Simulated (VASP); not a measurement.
# K2InSbF6 (Fm-3m) in VASP: further runs

Runs on K2InSbF6. Level: r2SCAN. Tasks: single point.

Everything below comes from runs of VASP 6.6.1. Logs are shortened: lines on timing, memory, paths and dates and some standing lists are left out, and cuts for length are marked.

### Step 1. The cell of the first run

Symmetry: Fm-3m, No. 225, cubic system. Conventional cell: a = 9.746 Å, b = 9.746 Å, c = 9.746 Å, α = 90.00°, β = 90.00°, γ = 90.00°. Within 4.5 Å of K (site symmetry -43m) lie 12 F at 3.46 Å and 4 In at 4.22 Å and 4 Sb at 4.22 Å. Within 3.6 Å of In (site symmetry m-3m) lie 6 F at 2.71 Å. Within 2.9 Å of Sb (site symmetry m-3m) lie 6 F at 2.17 Å. F (site symmetry 4mm) has 1 Sb at 2.17 Å and 1 In at 2.71 Å within 2.9 Å.

### Step 2. Single point, r2SCAN (strained)

POSCAR reads:

```
K2InSbF6
1.0
    0.0000000000      4.8729309395      4.8729309395
    4.8729309395      0.0000000000      4.8729309395
    4.8729309395      4.8729309395      0.0000000000
K In Sb F
2 1 1 6
Direct
    0.7500000000      0.7500000000      0.7500000000
    0.2500000000      0.2500000000      0.2500000000
    0.5000000000      0.5000000000      0.5000000000
    0.0000000000      0.0000000000      0.0000000000
    0.7777248197      0.2222751803      0.2222751803
    0.2222751803      0.2222751803      0.7777248197
    0.2222751803      0.7777248197      0.7777248197
    0.2222751803      0.7777248197      0.2222751803
    0.7777248197      0.2222751803      0.7777248197
    0.7777248197      0.7777248197      0.2222751803
```

INCAR.step1 reads:

```
  PREC = Accurate
  ENCUT = 520
  ISMEAR = 0
  SIGMA = 0.02
  LREAL = F
  LASPH = T
  NELM = 100
  NBANDS = 50
  GGA = PE
  ALGO = Normal
  EDIFF = 1E-4
  LWAVE = T
  LCHARG = F
```

INCAR.step2 reads:

```
  PREC = Accurate
  ENCUT = 520
  EDIFF = 1E-7
  ISMEAR = 0
  SIGMA = 0.02
  LREAL = F
  LASPH = T
  NELM = 100
  ALGO = Normal
  ISIF = 2
  LWAVE = F
  LCHARG = F
  METAGGA = R2SCAN
  LMIXTAU = T
  NBANDS = 50
  ISTART = 1
```

KPOINTS reads:

```
Automatic mesh
0
Gamma
  6 6 6
```

Potentials or basis: VASP PAW PBE potentials, release 64 (K_sv, In_d, Sb, F).

Started as:

```bash
cat potpaw_PBE.64/K_sv/POTCAR potpaw_PBE.64/In_d/POTCAR potpaw_PBE.64/Sb/POTCAR potpaw_PBE.64/F/POTCAR > POTCAR
cp INCAR.step1 INCAR
mpirun -np 1 vasp_std > vasp.out
cp INCAR.step2 INCAR
mpirun -np 1 vasp_std > vasp.out
```

OUTCAR:

```text
PREC = Accurate
   ENCUT = 520
   EDIFF = 1E-7
   ISMEAR = 0
   LREAL = F
   LASPH = T
   NELM = 100
   ISIF = 2
   METAGGA = R2SCAN
   ISTART = 1

 ion  position               nearest neighbor table
   1  0.750  0.750  0.750-
   2  0.250  0.250  0.250-
   3  0.500  0.500  0.500-   5 2.71   6 2.71   7 2.71   8 2.71   9 2.71  10 2.71
   4  0.000  0.000  0.000-   5 2.17   6 2.17   7 2.17   8 2.17   9 2.17  10 2.17
   5  0.778  0.222  0.222-   4 2.17   3 2.71
   6  0.222  0.222  0.778-   4 2.17   3 2.71
   7  0.222  0.778  0.778-   4 2.17   3 2.71
   8  0.222  0.778  0.222-   4 2.17   3 2.71
   9  0.778  0.222  0.778-   4 2.17   3 2.71
  10  0.778  0.778  0.222-   4 2.17   3 2.71

  LATTYP: Found a face centered cubic cell.
 ALAT       =     9.7458618790

  Lattice vectors:

 A1 = (   0.0000000000,   4.8729309395,   4.8729309395)
 A2 = (   4.8729309395,   0.0000000000,   4.8729309395)
 A3 = (   4.8729309395,   4.8729309395,   0.0000000000)

Analysis of symmetry for initial positions (statically):
=====================================================================
 Subroutine PRICEL returns:
 Original cell was already a primitive cell.

 Routine SETGRP: Setting up the symmetry group for a
 face centered cubic supercell.

 Subroutine GETGRP returns: Found 48 space group operations
 (whereof 48 operations were pure point group operations)
 out of a pool of 48 trial point group operations.

The static configuration has the point symmetry O_h .

Analysis of symmetry for dynamics (positions and initial velocities):
=====================================================================
 Subroutine PRICEL returns:
 Original cell was already a primitive cell.

 Routine SETGRP: Setting up the symmetry group for a
 face centered cubic supercell.

 Subroutine GETGRP returns: Found 48 space group operations
 (whereof 48 operations were pure point group operations)
 out of a pool of 48 trial point group operations.

The dynamic configuration has the point symmetry O_h .

 Subroutine INISYM returns: Found 48 space group operations
 (whereof 48 operations are pure point group operations),
 and found     1 'primitive' translations

----------------------------------------------------------------------------------------

                                     Primitive cell

  volume of cell :     231.4199

  direct lattice vectors                    reciprocal lattice vectors
     0.000000000  4.872930939  4.872930939    -0.102607652  0.102607652  0.102607652
     4.872930939  0.000000000  4.872930939     0.102607652 -0.102607652  0.102607652
     4.872930939  4.872930939  0.000000000     0.102607652  0.102607652 -0.102607652

  length of vectors
     6.891365023  6.891365023  6.891365023     0.177721666  0.177721666  0.177721666

  position of ions in fractional coordinates (direct lattice)
     0.750000000  0.750000000  0.750000000
     0.250000000  0.250000000  0.250000000
     0.500000000  0.500000000  0.500000000
     0.000000000  0.000000000  0.000000000
     0.777724820  0.222275180  0.222275180
     0.222275180  0.222275180  0.777724820
     0.222275180  0.777724820  0.777724820
     0.222275180  0.777724820  0.222275180
     0.777724820  0.222275180  0.777724820
     0.777724820  0.777724820  0.222275180

  ion indices of the primitive-cell ions
   primitive index   ion index
                 1           1
                 2           2
                 3           3
                 4           4
                 5           5
                 6           6
                 7           7
                 8           8
                 9           9
                10          10

----------------------------------------------------------------------------------------

 KPOINTS: Automatic mesh

Automatic generation of k-mesh.
 Grid dimensions read from file:
 generate k-points for:    6    6    6

 Generating k-lattice:

  Cartesian coordinates                     Fractional coordinates (reciprocal lattice)
    -0.017101275  0.017101275  0.017101275     0.166666667  0.000000000  0.000000000
     0.017101275 -0.017101275  0.017101275     0.000000000  0.166666667  0.000000000
     0.017101275  0.017101275 -0.017101275     0.000000000  0.000000000  0.166666667

  Length of vectors
     0.029620278  0.029620278  0.029620278

  Shift w.r.t. Gamma in fractional coordinates (k-lattice)
     0.000000000  0.000000000  0.000000000

 Subroutine IBZKPT returns following result:
 ===========================================

 Found     16 irreducible k-points:

 Following reciprocal coordinates:
            Coordinates               Weight
  0.000000  0.000000  0.000000      1.000000
  0.166667  0.000000  0.000000      8.000000
  0.333333  0.000000  0.000000      8.000000
  0.500000  0.000000  0.000000      4.000000
  0.166667  0.166667  0.000000      6.000000
  0.333333  0.166667  0.000000     24.000000
[... 8 lines left out ...]
 -0.333333  0.333333  0.166667     24.000000
 -0.333333  0.500000  0.166667     12.000000
   k-points           NKPTS =     16   k-points in BZ     NKDIM =     16   number of bands    NBANDS=     50
   number of dos      NEDOS =    301   number of ions     NIONS =     10
   total plane-waves  NPLWV = 157464
   dimension x,y,z NGX =    54 NGY =   54 NGZ =   54
   dimension x,y,z NGXF=   108 NGYF=  108 NGZF=  108
   ions per type =               2   1   1   6
   NGX,Y,Z   is equivalent  to a cutoff of  13.03, 13.03, 13.03 a.u.
   NGXF,Y,Z  is equivalent  to a cutoff of  26.05, 26.05, 26.05 a.u.
 SYSTEM =  unknown system
   PREC   = accura    normal or accurate (medium, high low for compatibility)
   ISTART =      1    job   : 0-new  1-cont  2-samecut
   ICHARG =      0    charge: 1-file 2-atom 10-const
   ISPIN  =      1    spin polarized calculation?
   LNONCOLLINEAR =      F non collinear calculations
   LSORBIT =      F    spin-orbit coupling
   LASPH  =      T    aspherical Exc in radial PAW
   ENCUT  =  520.0 eV  38.22 Ry    6.18 a.u.  12.81 12.81 12.81*2*pi/ulx,y,z
   NELM   =    100;   NELMIN=  2; NELMDL=  0     # of ELM steps
   EDIFF  = 0.1E-06   stopping-criterion for ELM
   LREAL  =      F    real-space projection
   EDIFFG = 0.1E-05   stopping-criterion for IOM
   NSW    =      0    number of steps for IOM
   IBRION =     -1    ionic relax: 0-MD 1-quasi-New 2-CG
   NFREE  =      0    steps in history (QN), initial steepest desc. (CG)
   ISIF   =      2    stress and relaxation
   ISYM   =      2    0-nonsym 1-usesym 2-fastsym
   POTIM  = 0.5000    time-step for ionic-motion
   TEBEG  =    0.0;   TEEND  =   0.0 temperature during run
   PSTRESS=    0.0 pullay stress
   NELECT =      78.0000    total number of electrons
   NUPDOWN=      -1.0000    fix difference up-down
   EMIN   =  10.00;   EMAX   =-10.00  energy-range for DOS
   EFERMI =   0.00;   METHOD = LEGACY
   ISMEAR =     0;   SIGMA  =   0.02  broadening in eV -4-tet -1-fermi 0-gaus
   EFERMI_NEDOS =   21; number of points for ismear=-14 and -15
   IALGO  =     38    algorithm
   IMIX   =      4    mixing-type and parameters
     AMIX     =   0.40;   BMIX     =  1.00
     AMIX_MAG =   1.60;   BMIX_MAG =  1.00
  volume/ion in A,a.u.               =      23.14       156.17
  Fermi-wavevector in a.u.,A,eV,Ry     =   1.139304  2.152971 17.660533  1.298013
  Thomas-Fermi vector in A             =   2.276007
   LORBIT       =      0    0 simple, 1 ext, 2 COOP (PROOUT), +10 PAW based schemes
   METAGGA = R2SCAN    functional components
   LHFCALC =     F    Hartree Fock is set to
   AEXX    =    0.0000 exact exchange contribution
   IVDW    =     0    specifies the selected vdW correction
   LEPSILON=     F    determine dielectric tensor
   LRPA    =     F    only Hartree local field effects (RPA)
 non-spin polarized calculation
 Gauss-broadening in eV      SIGMA  =   0.02
  energy-cutoff  :      520.00
  volume of cell :      231.42
 maximum number of plane-waves:      6253
 NGX is ok and might be reduce to    54
   NGX = 25   NGY = 25   NGZ = 25

 number of electron      77.9999938 magnetization

 Free energy of the ion-electron system (eV)
  ---------------------------------------------------
  ext. energy  EPLUGINS =         0.00000000
  ---------------------------------------------------
  free energy    TOTEN  =      -102.90367255 eV

  energy without entropy =     -102.90367255  energy(sigma->0) =     -102.90367255

 E-fermi :   1.8263     XC(G=0):  -7.9847

 val. band max:        1.6837140961   @ k =   0.0000   0.0000   0.0000
 cond. band min:       3.8351837394   @ k =   0.5000   0.5000   0.0000
 fundamental gap:      2.1514696433
 Fermi energy:         1.8262892990

 k-point     1 :       0.0000    0.0000    0.0000
  band No.  band energies     occupation
      1     -31.1288      2.00000
      2     -31.1267      2.00000
      3     -23.6371      2.00000
      4     -23.3596      2.00000
      5     -23.3596      2.00000
      6     -23.3596      2.00000
[... 42 lines left out ...]
     49       7.6312      0.00000
     50       7.9847      0.00000

 k-point     2 :       0.1667    0.0000    0.0000
  band No.  band energies     occupation
      1     -31.1287      2.00000
      2     -31.1268      2.00000
      3     -23.6337      2.00000
      4     -23.3636      2.00000
      5     -23.3587      2.00000
      6     -23.3587      2.00000
[... 42 lines left out ...]
     49       7.2462      0.00000
     50       7.9416      0.00000

 k-point     3 :       0.3333    0.0000    0.0000
  band No.  band energies     occupation
      1     -31.1283      2.00000
      2     -31.1272      2.00000
      3     -23.6267      2.00000
      4     -23.3720      2.00000
      5     -23.3572      2.00000
      6     -23.3572      2.00000
[... 678 lines left out ...]
     49       7.5513      0.00000
     50       7.9356      0.00000

 k-point    16 :      -0.3333    0.5000    0.1667
  band No.  band energies     occupation
      1     -31.1279      2.00000
      2     -31.1275      2.00000
      3     -23.6211      2.00000
      4     -23.3632      2.00000
      5     -23.3605      2.00000
      6     -23.3605      2.00000
[... 42 lines left out ...]
     49       7.7068      0.00000
     50       7.9963      0.00000

------------------------ aborting loop because EDIFF is reached ----------------------------------------

  FORCE on cell =-STRESS in cart. coord.  units (eV):
  Direction    XX          YY          ZZ          XY          YZ          ZX
  --------------------------------------------------------------------------------------
  -------------------------------------------------------------------------------------
  Total       -2.5519648     -2.5519648     -2.5519648     -0.0000000      0.0000000      0.0000000
  in kB      -17.6678823    -17.6678823    -17.6678823     -0.0000000      0.0000000      0.0000000
  external PRESSURE =     -17.6678823 kB  Pullay stress =       0.0000000 kB

 VOLUME and BASIS-vectors are now :
 -----------------------------------------------------------------------------
  energy-cutoff  :      520.00
  volume of cell :      231.42
      direct lattice vectors                 reciprocal lattice vectors
     0.000000000  4.872930939  4.872930939    -0.102607652  0.102607652  0.102607652
     4.872930939  0.000000000  4.872930939     0.102607652 -0.102607652  0.102607652
     4.872930939  4.872930939  0.000000000     0.102607652  0.102607652 -0.102607652

 POSITION                                       TOTAL-FORCE (eV/Angst)
 -----------------------------------------------------------------------------------
      7.30940      7.30940      7.30940         0.000000     -0.000000      0.000000
      2.43647      2.43647      2.43647         0.000000     -0.000000      0.000000
      4.87293      4.87293      4.87293         0.000000     -0.000000      0.000000
      0.00000      0.00000      0.00000         0.000000     -0.000000      0.000000
      2.16626      4.87293      4.87293         0.443840     -0.000000      0.000000
      4.87293      4.87293      2.16626         0.000000     -0.000000      0.443840
      7.57960      4.87293      4.87293        -0.443840     -0.000000      0.000000
      4.87293      2.16626      4.87293         0.000000      0.443840      0.000000
      4.87293      7.57960      4.87293         0.000000     -0.443840      0.000000
      4.87293      4.87293      7.57960         0.000000     -0.000000     -0.443840
 -----------------------------------------------------------------------------------
    total drift:                               -0.000000     -0.000000      0.000000

  FREE ENERGIE OF THE ION-ELECTRON SYSTEM (eV)
  ---------------------------------------------------
  free  energy   TOTEN  =      -102.9036725511 eV

  energy  without entropy=     -102.9036725511  energy(sigma->0) =     -102.90367255
```

It took 9.5 min on 1 thread of Intel Xeon 6975P-C (Granite Rapids), shared host; peak memory 0.53 GiB.

Results:

| Quantity | Value |
| --- | --- |
| Free energy | -102.9037 eV |
| Pressure | -1.8 GPa |
| Largest force | 0.444 eV/Å |
| Band gap on the k mesh | 2.15 eV (least direct gap 2.42 eV) |

Forces in eV/Å, atoms in the order of the input:
```
K    0.000  0.000  0.000
K    0.000  0.000  0.000
In   0.000  0.000  0.000
Sb   0.000  0.000  0.000
F    0.444  0.000  0.000
F    0.000  0.000  0.444
F   -0.444  0.000  0.000
F    0.000  0.444  0.000
F    0.000 -0.444  0.000
F    0.000  0.000 -0.444
```

Caveat: the cell differs from its parent crystal (strained); the PAW data sets were made with another functional, which shifts forces and pressure a little; spin-orbit coupling is left out, which moves the levels of the heavy elements. A k mesh can miss the band edges.

### Step 3. Single point, r2SCAN (strained)

POSCAR reads:

```
K2InSbF6
1.0
    0.0000000000      4.9983022547      4.9983022547
    4.9983022547      0.0000000000      4.9983022547
    4.9983022547      4.9983022547      0.0000000000
K In Sb F
2 1 1 6
Direct
    0.7500000000      0.7500000000      0.7500000000
    0.2500000000      0.2500000000      0.2500000000
    0.5000000000      0.5000000000      0.5000000000
    0.0000000000      0.0000000000      0.0000000000
    0.7898700493      0.2101299507      0.2101299507
    0.2101299507      0.2101299507      0.7898700493
    0.2101299507      0.7898700493      0.7898700493
    0.2101299507      0.7898700493      0.2101299507
    0.7898700493      0.2101299507      0.7898700493
    0.7898700493      0.7898700493      0.2101299507
```

INCAR.step1 reads:

```
ALGO     = Normal         # electronic algorithm
EDIFF    = 1E-4           # SCF threshold, eV
ENCUT    = 520            # plane-wave cutoff, eV
GGA      = PE             # functional
ISMEAR   = 0              # smearing method
LASPH    = True           # aspherical terms in the spheres
LCHARG   = False          # write CHGCAR
LREAL    = False          # projectors in reciprocal space
LWAVE    = True           # write WAVECAR
NBANDS   = 50             # bands
NELM     = 100            # most SCF steps
PREC     = Accurate       # precision mode
SIGMA    = 0.02           # smearing width, eV
```

INCAR.step2 reads:

```
ALGO     = Normal         # electronic algorithm
EDIFF    = 1E-6           # SCF threshold, eV
ENCUT    = 520            # plane-wave cutoff, eV
ISIF     = 2              # what is computed and relaxed
ISMEAR   = 0              # smearing method
ISTART   = 1            
LASPH    = True           # aspherical terms in the spheres
LCHARG   = False          # write CHGCAR
LMIXTAU  = True         
LREAL    = False          # projectors in reciprocal space
LWAVE    = False          # write WAVECAR
METAGGA  = R2SCAN         # meta-GGA
NBANDS   = 50             # bands
NELM     = 100            # most SCF steps
PREC     = Accurate       # precision mode
SIGMA    = 0.02           # smearing width, eV
```

KPOINTS reads:

```
k-points
0
Gamma
  6 6 6
```

Potentials or basis: VASP PAW PBE potentials, release 64 (K_sv, In_d, Sb, F).

Started as:

```bash
cat potpaw_PBE.64/K_sv/POTCAR potpaw_PBE.64/In_d/POTCAR potpaw_PBE.64/Sb/POTCAR potpaw_PBE.64/F/POTCAR > POTCAR
cp INCAR.step1 INCAR
mpirun -np 1 vasp_std > vasp.out
cp INCAR.step2 INCAR
mpirun -np 1 vasp_std > vasp.out
```

Wall time 10 min (1 thread of Intel Xeon 6975P-C (Granite Rapids), shared host); peak memory 0.54 GiB.

The run converged. Its results:

```
Free energy            : -102.1343 eV
Pressure               : -0.6 GPa
Largest force          : 1.346 eV/Å
Band gap on the k mesh : 1.57 eV (least direct gap 1.96 eV)
```

Forces in eV/Å, atoms in the order of the input:
```
K    0.000  0.000  0.000
K    0.000  0.000  0.000
In   0.000  0.000  0.000
Sb   0.000  0.000  0.000
F    1.346  0.000  0.000
F    0.000  0.000  1.346
F   -1.346  0.000  0.000
F    0.000  1.346  0.000
F    0.000 -1.346  0.000
F    0.000  0.000 -1.346
```

Levels at points of the mesh, in eV from the valence-band top:
| k point | band 36 | band 37 | band 38 | band 39 | band 40 | band 41 | band 42 | band 43 |
| --- | --- | --- | --- | --- | --- | --- | --- | --- |
| (0.00, 0.00, 0.00) | -4.82 | -4.82 | -4.53 | 0.00 | 1.96 | 1.96 | 1.96 | 2.68 |
| (0.50, 0.00, 0.00) | -4.88 | -4.86 | -3.50 | -1.08 | 2.30 | 2.43 | 2.43 | 3.39 |
| (0.50, 0.50, 0.00) | -4.92 | -4.83 | -3.25 | -0.53 | 1.57 | 2.06 | 2.06 | 3.98 |

Caveat: the cell differs from its parent crystal (strained); the PAW data sets were made with another functional, which shifts forces and pressure a little; spin-orbit coupling is left out, which moves the levels of the heavy elements. A k mesh can miss the band edges.
